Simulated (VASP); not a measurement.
Si2Ni, 9 atoms in the cell. The cell holds a slab with vacuum, 9 atoms: a = 3.812 Å, b = 3.812 Å, c = 24.782 Å, α = 90.00°, β = 90.00°, γ = 120.00°. 

| Item | Value |
| --- | --- |
| Program | VASP 6.6.1 |
| Task | relaxation of the atoms |
| Functional | PBEsol |
| Potentials or basis | VASP PAW PBE potentials, release 64 (Si, Ni) |
| Cutoff | 520 eV |
| k mesh | 9 × 9 × 1 |
| Occupations | gaussian, width 0.1 eV |
| Spin | no spin polarisation |
| Dipole correction | yes |
| Atoms held fixed (from 0) | [0, 6, 1, 2] |
| Further INCAR settings | ALGO = Normal; EDIFF = 1e-07; NELMDL = -8; IBRION = 2; EDIFFG = -0.03; NSW = 90 |

Potentials or basis: VASP PAW PBE potentials, release 64 (Si, Ni).

Command:

```bash
$ cat potpaw_PBE.64/Si/POTCAR potpaw_PBE.64/Ni/POTCAR > POTCAR
$ mpirun -np 1 vasp_std > vasp.out
```

Hardware: 1 thread of Intel(R) Xeon(R) Platinum 8488C (Sapphire Rapids), with other jobs on the host.

Problem. How long does it take, and how much memory?

Solution. Run time: 19 min on 1 thread of Intel(R) Xeon(R) Platinum 8488C (Sapphire Rapids) (shared host), peak memory 0.48 GiB. Counts: scf iterations 168, k points 12, ion steps 11.
